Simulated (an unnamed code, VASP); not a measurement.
## Li2O: VASP beside the unnamed code

Aim: how closely do two programs agree when they are given the same cell, functional and k mesh? The cell is taken from a series of runs on this material, whose earlier steps may have relaxed, scaled, displaced or heated it; both programs get it as it stands.

Method: plane waves, with VASP 6.6.1 beside it; single point at PBE, in the unnamed code.

## 1. Set-up

It takes space group Fm-3m (No. 225, cubic). The conventional cell has a = 4.610 Å, b = 4.610 Å, c = 4.610 Å, α = 90.00°, β = 90.00°, γ = 90.00°. Nearest to O lie 8 Li at 2.00 Å. Nearest to Li lie 4 O at 2.00 Å. Farther neighbours and most contacts between anions are not listed.

## 2. VASP: single point, PBE

A single point gives forces, pressure and levels at one fixed geometry, so differences don't come from the geometry; what else differs is listed under the comparison.

Lines of VASP's logs that name or quote its potential files are left out.

INCAR

```
SYSTEM = Li2O
PREC = Accurate
ENCUT = 700
EDIFF = 1E-06
NELM = 100
ISMEAR = 0
SIGMA = 0.01
LREAL = .FALSE.
ALGO = Normal
GGA = PE
NBANDS = 12
LORBIT = 11
LWAVE = .FALSE.
LCHARG = .FALSE.
KPAR = 2
ISIF = 2
```

POSCAR

```
Li2O
1.0
    0.0000000000      2.3050000000      2.3050000000
    2.3050000000      0.0000000000      2.3050000000
    2.3050000000      2.3050000000      0.0000000000
O Li
1 2
Direct
    0.0000000000      0.0000000000      0.0000000000
    0.7500000000      0.7500000000      0.7500000000
    0.2500000000      0.2500000000      0.2500000000
```

KPOINTS

```
Automatic mesh
0
Gamma
4 4 4
0 0 0
```

Potentials, in the order of the species: O_GW and Li_sv_GW (PBE family, release 64).

Started as:

```bash
$ mpirun -np 2 vasp_std
```

Numbers of over 12 decimals in the logs are rounded to 6 here.

Log:

```text
[banner, memory and clock lines left out]
running    2 mpi-ranks, on    1 nodes
 distrk:  each k-point on    1 cores,    2 groups
 distr:  one band on    1 cores,    1 groups

 POSCAR found type information on POSCAR O Li
 POSCAR found :  2 types and       3 ions
 LDA part: xc-table for (Slater+PW92), standard interpolation
 POSCAR, INCAR and KPOINTS ok, starting setup
 FFT: planning ... GRIDC
 FFT: planning ... GRID_SOFT
 FFT: planning ... GRID
 WAVECAR not read
 entering main loop
       N       E                     dE             d eps       ncg     rms          rms(c)
DAV:   1     0.909262634139E+02    0.90926E+02   -0.79889E+03   196   0.132E+03
DAV:   2    -0.129728544756E+02   -0.10390E+03   -0.88091E+02   196   0.413E+02
DAV:   3    -0.196871480390E+02   -0.67143E+01   -0.66420E+01   256   0.894E+01
DAV:   4    -0.198043795136E+02   -0.11723E+00   -0.11697E+00   224   0.130E+01
DAV:   5    -0.198064960578E+02   -0.21165E-02   -0.21165E-02   264   0.189E+00    0.134E+01
DAV:   6    -0.179684807839E+02    0.18380E+01   -0.92458E+00   292   0.320E+01    0.120E+01
DAV:   7    -0.179246796653E+02    0.43801E-01   -0.18521E-01   280   0.660E+00    0.768E+00
DAV:   8    -0.179200574527E+02    0.46222E-02   -0.66352E-02   220   0.492E+00    0.931E-01
DAV:   9    -0.179185949872E+02    0.14625E-02   -0.48257E-03   268   0.123E+00    0.359E-01
DAV:  10    -0.179191063551E+02   -0.51137E-03   -0.99584E-04   204   0.289E-01    0.260E-02
DAV:  11    -0.179191093619E+02   -0.30068E-05   -0.11429E-05   232   0.382E-02    0.123E-02
DAV:  12    -0.179191127009E+02   -0.33390E-05   -0.12116E-05   208   0.312E-02    0.118E-02
DAV:  13    -0.179191120834E+02    0.61756E-06   -0.19677E-06   128   0.198E-02
   1 F= -.17919112E+02 E0= -.17919112E+02  d E =-.177325E-58
```

Parts of OUTCAR (step 2):

```text
ion  position               nearest neighbor table
   1  0.000  0.000  0.000-   2 2.00   3 2.00   2 2.00   2 2.00   2 2.00   3 2.00   3 2.00   3 2.00

  LATTYP: Found a face centered cubic cell.
 ALAT       =     4.6100000000

 Subroutine GETGRP returns: Found 48 space group operations
 (whereof 48 operations were pure point group operations)

The static configuration has the point symmetry O_h .

 Found      8 irreducible k-points:

   k-points           NKPTS =      8   k-points in BZ     NKDIM =      8   number of bands    NBANDS=     12

   dimension x,y,z NGX =    28 NGY =   28 NGZ =   28
   dimension x,y,z NGXF=    56 NGYF=   56 NGZF=   56

   ENCUT  =  700.0 eV  51.45 Ry    7.17 a.u.   7.03  7.03  7.03*2*pi/ulx,y,z

   NELECT =      12.0000    total number of electrons

 k-points in reciprocal lattice and weights: Automatic mesh
   0.00000000  0.00000000  0.00000000       0.016
   0.25000000  0.00000000  0.00000000       0.125
   0.50000000  0.00000000  0.00000000       0.062
   0.25000000  0.25000000  0.00000000       0.094
   0.50000000  0.25000000  0.00000000       0.375
  -0.25000000  0.25000000  0.00000000       0.188
   0.50000000  0.50000000  0.00000000       0.047
  -0.25000000  0.50000000  0.25000000       0.094

 average (electrostatic) potential at core
       1 -71.7399       2 -38.0740       3 -38.0740

 E-fermi :   0.7487

 k-point     1 :       0.0000    0.0000    0.0000
  band No.  band energies     occupation
    ...
      2     -41.9636      2.00000
      3     -14.8210      2.00000
      4       0.6360      2.00000
      5       0.6360      2.00000
      6       0.6360      2.00000
      7       5.9340      0.00000
      8      12.5999      0.00000
      9      12.5999      0.00000
     10      12.5999      0.00000
     11      19.7015      0.00000
    ...

 k-point     2 :       0.2500    0.0000    0.0000
  band No.  band energies     occupation
    ...
      2     -42.0068      2.00000
      3     -14.7167      2.00000
      4      -0.9255      2.00000
      5       0.3983      2.00000
      6       0.3983      2.00000
      7       7.3545      0.00000
      8      12.3993      0.00000
      9      13.0780      0.00000
     10      13.0780      0.00000
     11      17.4885      0.00000
    ...

 k-point     3 :       0.5000    0.0000    0.0000
  band No.  band energies     occupation
    ...
      2     -42.1185      2.00000
      3     -14.6007      2.00000
      4      -2.1497      2.00000
      5       0.1865      2.00000
      6       0.1865      2.00000
      7       9.8858      0.00000
      8      10.4913      0.00000
      9      12.7308      0.00000
     10      12.7309      0.00000
     11      18.5361      0.00000
    ...

  Total        0.1013245      0.1013245      0.1013245      0.0000000      0.0000000      0.0000000
  in kB        6.6279942      6.6279942      6.6279942      0.0000000      0.0000000      0.0000000
  external PRESSURE =       6.6279942 kB  Pullay stress =       0.0000000 kB

  energy-cutoff  :      700.00
  volume of cell :       24.49
      direct lattice vectors                 reciprocal lattice vectors
     0.000000000  2.305000000  2.305000000    -0.216919740  0.216919740  0.216919740
     2.305000000  0.000000000  2.305000000     0.216919740 -0.216919740  0.216919740
     2.305000000  2.305000000  0.000000000     0.216919740  0.216919740 -0.216919740

 POSITION                                       TOTAL-FORCE (eV/Angst)
 -----------------------------------------------------------------------------------
      0.00000      0.00000      0.00000         0.000000     -0.000000      0.000000
      3.45750      3.45750      3.45750        -0.000000     -0.000000     -0.000000
      1.15250      1.15250      1.15250         0.000000      0.000000      0.000000
 -----------------------------------------------------------------------------------
    total drift:                                0.000000      0.000000      0.000000

  FREE ENERGIE OF THE ION-ELECTRON SYSTEM (eV)
  ---------------------------------------------------
  free  energy   TOTEN  =       -17.9191120834 eV

  energy  without entropy=      -17.9191120834  energy(sigma->0) =      -17.91911208

 total charge
# of ion       s       p       d       tot
------------------------------------------
    1        1.504   3.455   0.000   4.959
    2        2.006   0.082   0.002   2.090
    3        2.006   0.082   0.002   2.090
--------------------------------------------------
tot          5.517   3.619   0.004   9.139

[... 3 further parts left out ...]
```

The run ends at a pressure of 0.66 GPa.

## 3. The unnamed code: single point, PBE

The unnamed code runs on its default PAW (the set named soft_2) files.

The same cell, functional, mesh and smearing now go to the unnamed code, which takes its cutoff from its data sets.

input.yaml

```yaml
crystal:
  lattice:
    - [0.0, 2.305, 2.305]
    - [2.305, 0.0, 2.305]
    - [2.305, 2.305, 0.0]
  atoms:
    - { symbol: O, position: [0.0, 0.0, 0.0] }
    - { symbol: Li, position: [0.75, 0.75, 0.75] }
    - { symbol: Li, position: [0.25, 0.25, 0.25] }
hamiltonian:
  xc: pbe
  pseudopotentials: { kind: paw }
kpoints:
  mp_grid: { grid: [4, 4, 4] }
  band_path:
    path:
      - [0.0, 0.0, 0.0]
      - [0.18182, 0.0, 0.18182]
      - [0.36364, 0.0, 0.36364]
      - [0.5, 0.0, 0.5]
      - [0.5, 0.09091, 0.59091]
      - [0.5, 0.18182, 0.68182]
      - [0.5, 0.25, 0.75]
      - [0.45455, 0.29545, 0.75]
      - [0.40909, 0.34091, 0.75]
      - [0.375, 0.375, 0.75]
      - [0.20455, 0.20455, 0.40909]
      - [0.06818, 0.06818, 0.13636]
      - [0.04545, 0.04545, 0.04545]
      - [0.22727, 0.22727, 0.22727]
      - [0.40909, 0.40909, 0.40909]
      - [0.51136, 0.47727, 0.51136]
      - [0.55682, 0.38636, 0.55682]
      - [0.60227, 0.29545, 0.60227]
      - [0.61364, 0.25, 0.63636]
      - [0.56818, 0.25, 0.68182]
      - [0.51136, 0.25, 0.73864]
      - [0.5, 0.29545, 0.70455]
      - [0.5, 0.38636, 0.61364]
      - [0.5, 0.47727, 0.52273]
      - [0.47727, 0.47727, 0.54545]
      - [0.43182, 0.43182, 0.63636]
      - [0.38636, 0.38636, 0.72727]
      - [0.60227, 0.20455, 0.60227]
      - [0.55682, 0.11364, 0.55682]
      - [0.5, 0.0, 0.5]
    npoints: 1
scf:
  occupations: { method: gaussian, width: 0.01 }
  n_extra_bands: 7
output:
  forces: true
  stress: true
  eigenvalues: true
  write_density: true
  write_potential: true
  elf: true
  volumetric_format: npy
```

Started as:

```bash
$ dft run input.yaml --threads 2 --pin off --max-ram 4608MiB --backend cpu --events-out ev --progress --plain --runs-dir out
```

Log:

```text
scf.n_extra_bands = 7 over 6 filled bands (N_el = 12.0): the run solves 13 bands
Engine: dft, aarch64-unknown-linux-gnu
Pseudopotentials: kind: paw
Pseudopotential: O, paw, valence charge 6, recommended cutoff 420 eV (normal), O.paw
Pseudopotential: Li, paw, valence charge 3, recommended cutoff 420 eV (normal), Li.paw
Functional definition: PBE
  parameter kappa = 0.804
  parameter beta = 0.066725
  exchange = pbe_x(kappa = kappa, mu = beta*pi^2/3)
  correlation = pbe_c(beta = beta)
Crystal: 3 atoms, lattice volume = 24.493 Å³
Basis set: ecut = 420 eV, 531 PW (Γ), exchange–correlation on 48×48×48 points (8 copies of the dense FFT grid, shifted against one another)
Bands: 13, of which v1, the nominal top of the filled ones, is band 6 counted from 1 (5 counted from 0)
Symmetry: 48 space group operations
Space group: Fm-3m (ITA 225), of the structure as read, at distance tolerance 2.9e-5 Å
k-points: 8 of 64
Non-local potential: O, projectors of the file, l = 0: 2, l = 1: 2, l = 2: 1
Non-local potential: Li, projectors of the file, l = 0: 3, l = 1: 2, l = 2: 1
PAW form: soft (Blöchl's): semilocal exchange-correlation on the pseudo side does not see the compensation charge
PAW one-centre angular grid: O, 110 points (default); XC on 64 Gauss nodes
PAW one-centre angular grid: Li, 110 points (default); XC on 64 Gauss nodes
Initial density: superposition of atomic densities (neutral atoms: chi_scale 0, normalization atom), corrected by the library's trained network
Initial wavefunctions: pseudopotential atomic-orbital guess
Functional: x = pbe(κ = 0.804, μ = 0.219515), c = pbe(β = 0.066725)
SCF iter   1: F=—  HF=-979.859626 eV  |F-HF|=—  |Δ(HF+E_count)|=         —  Δρ=5.39e-4  dr2=1.93e-5  ethr=1.77e-3  ⟨swp⟩=5.6  Hψ=531  notcnv=0
preconditioner: auto → none  [insulator: Δε(μ)=5.000 eV  Ē_g=19.423 eV  σ=0.010 eV  W_gap=1.00  n_scr=8 (ndim 8)  ℏωp=21.2 eV  f_vac=0.000  D(μ)=0.00/eV (n_scr^D=0)  ε∞_Penn≈2.2]
SCF iter   2: F=—  HF=-979.859625 eV  |F-HF|=—  |Δ(HF+E_count)|=   8.50e-7  Δρ=4.73e-4  dr2=3.57e-5  ethr=1.61e-7  ⟨swp⟩=2.0  Hψ=239  notcnv=0  defer=18
SCF iter   3: F=—  HF=-979.859635 eV  |F-HF|=—  |Δ(HF+E_count)|=   1.04e-5  Δρ=2.38e-4  dr2=8.88e-6  ethr=1.61e-7  ⟨swp⟩=2.1  Hψ=114  notcnv=0  defer=18
iter 4 did not close the SCF: its close was put off for the readings that it lacked (scf_convergence_deferred on its scf_iter line)
SCF iter   4: F=-979.859643 eV  HF=-979.859643 eV  |F-HF|=3.11e-8  |Δ(HF+E_count)|=   7.28e-6  Δρ=2.03e-5  dr2=3.01e-8  ethr=7.40e-8  ⟨swp⟩=2.0  Hψ=113  notcnv=0  defer=18
iter 5 did not close the SCF: its close was put off for the readings that it lacked (scf_convergence_deferred on its scf_iter line)
SCF iter   5: F=-979.859643 eV  HF=-979.859643 eV  |F-HF|=3.18e-12  |Δ(HF+E_count)|=   3.36e-8  Δρ=1.39e-6  dr2=2.27e-10  ethr=2.51e-10  ⟨swp⟩=2.4  Hψ=118  notcnv=0  defer=18
SCF iter   6: F=-979.859643 eV  HF=-979.859643 eV  |F-HF|=4.09e-12  |Δ(HF+E_count)|=  9.69e-11  Δρ=2.29e-7  dr2=8.14e-12  ethr=1.89e-12  ⟨swp⟩=6.0  Hψ=484  notcnv=0
SCF 1 converged in 6 iterations: F = -979.859643 eV  dr2 = 8.14e-12
  greatest PAW one-centre occupation: 1.000 electrons in one spin orbital (limit 2), on the Li atom at site 2 (counted from 0), in its partial waves of l = 0
NSCF: frozen V_eff on 30 k-points
SCF converged after 6 iterations
Free energy (F): -979.859643 eV
Harris-Foulkes:  -979.859643 eV  (|F-HF|=4.09e-12)
Internal energy: -979.859643 eV  (E = F + TS)
E sigma→0 (E₀):  -979.859643 eV
Fermi energy:    5.478152 eV
--- Per-component energies (eV) ---
  E_band       = -173.170964
  E_kinetic    = 222.829709
  E_local      = -566.677262  (includes V_loc(G=0)·N_el)
  E_nonlocal   = -18.062462
  E_hartree    = 187.381681
  E_xc         = -97.607935
  E_vxc        = -124.919086  (∫ρ·V_xc dr)
  E_paw        = -200.244483  (= ΣΔE_a)
  E_vpaw       = -61.107796  (= ΣTr[D̂ρ^β])
  E_aug_tail   = 0.002620  (compensation charges beyond the density's cutoff)
  E_ewald      = -507.481511
  E_smearing   = -0.000000  (= −TS)
  E_closure    = -0.000000  (closes the sum)
  Σ components = -979.859643   (vs F -979.859643, Δ=0.00e0)
--- Forces (eV/Å), atoms counted from 1 ---
  atom   1  O     -0.00000000     0.00000000     0.00000000
  atom   2  Li     0.00000000    -0.00000000     0.00000000
  atom   3  Li     0.00000000    -0.00000000    -0.00000000
  max |Σ_I F_I| component: 2.78e-17 eV/Å
--- Stress (GPa, compression-positive) ---
        0.866568       0.000000       0.000000
        0.000000       0.866568      -0.000000
       -0.000000       0.000000       0.866568
  P = ⅓ Tr σ = 0.8666 GPa (8.666 kbar)
--- Band table (eV; the first three rows and the last of 8) ---
  k-point 0: bands = [... 2 lower, -12.4746, 2.9773, 2.9773, 2.9773, 8.2874, 14.9536, 14.9536, 14.9536, ... 3 higher]
  k-point 1: bands = [... 2 lower, -12.3687, 1.4187, 2.7408, 2.7408, 9.7059, 14.7545, 15.4310, 15.4310, ... 3 higher]
  k-point 2: bands = [... 2 lower, -12.2510, 0.1944, 2.5292, 2.5292, 12.2346, 12.8482, 15.0846, 15.0846, ... 3 higher]
  k-point 7: bands = [... 2 lower, -12.1929, 1.1449, 1.4822, 1.4822, 10.1814, 13.4524, 17.1552, 17.1552, ... 3 higher]
```

Run time: 1 s. Hardware: 2 threads of Arm Neoverse N1, shared host; peak memory 0.24 GiB.

The column dr2 measures how far the density is from self-consistency, as an energy; F and HF (Harris–Foulkes) agree once it is small.

## 4. Side by side

Known differences besides the potentials themselves: the cutoff is 420 eV in the unnamed code and 700 eV in VASP; VASP leaves aspherical gradient terms in its spheres out (LASPH is not set), the unnamed code keeps them. Total energies have different zeros and are not compared.

Both answers:

```
                                        quantity  unnamed  VASP  difference
                                  pressure (GPa)    0.87   0.66       +0.20
pressure without the unnamed code's Pulay correction (GPa)    0.39   0.66       -0.27
                          gap on the k mesh (eV)   5.002  4.991      +0.010
```

A gap on the mesh is an upper bound, since the band edges may lie between its points. The unnamed code's pressure holds a Pulay correction of 0.48 GPa; VASP's holds none.

## 5. Further runs

Further runs change the set-up of one program: the unnamed code's method, potentials or start, or VASP's data sets, cutoff or form of LDA. The table gives the unnamed code less VASP for each quantity, since a change that brings one quantity closer may part another.

```
                                                          run  pressure (GPa)  gap on the k mesh (eV)  pressure without the unnamed code's Pulay correction (GPa)
                                                     as above            0.20                   0.010                                             -0.27
VASP with the data sets O_h and Li_sv and a cutoff of 1230 eV            0.20                   0.012                                             -0.28
```

## 6. Summary of results

* difference in gap on the k mesh (single point, PBE): 0.010 eV

In words: The difference in gap on the k mesh is 0.010 eV (single point, PBE), within the 0.08 eV picked in this series as the mark of a large difference. For single point, PBE, no further run moves any of the tabulated differences by more than a quarter of its size. How closely two codes agree says nothing of how well the functional describes the real material.

[Lines on the potential files, build, host, timing and source positions are cut from VASP's logs without a mark.]

[Logs are printed without paths, hosts, clocks, repeated set-up lines and the standing remarks that a program may print on its own settings, such as how far it seeks lower states.]

[Hosts, paths, dates, database ids (printed as entryN), source tags and the programs' standing remarks are cut or masked in the printed files.]
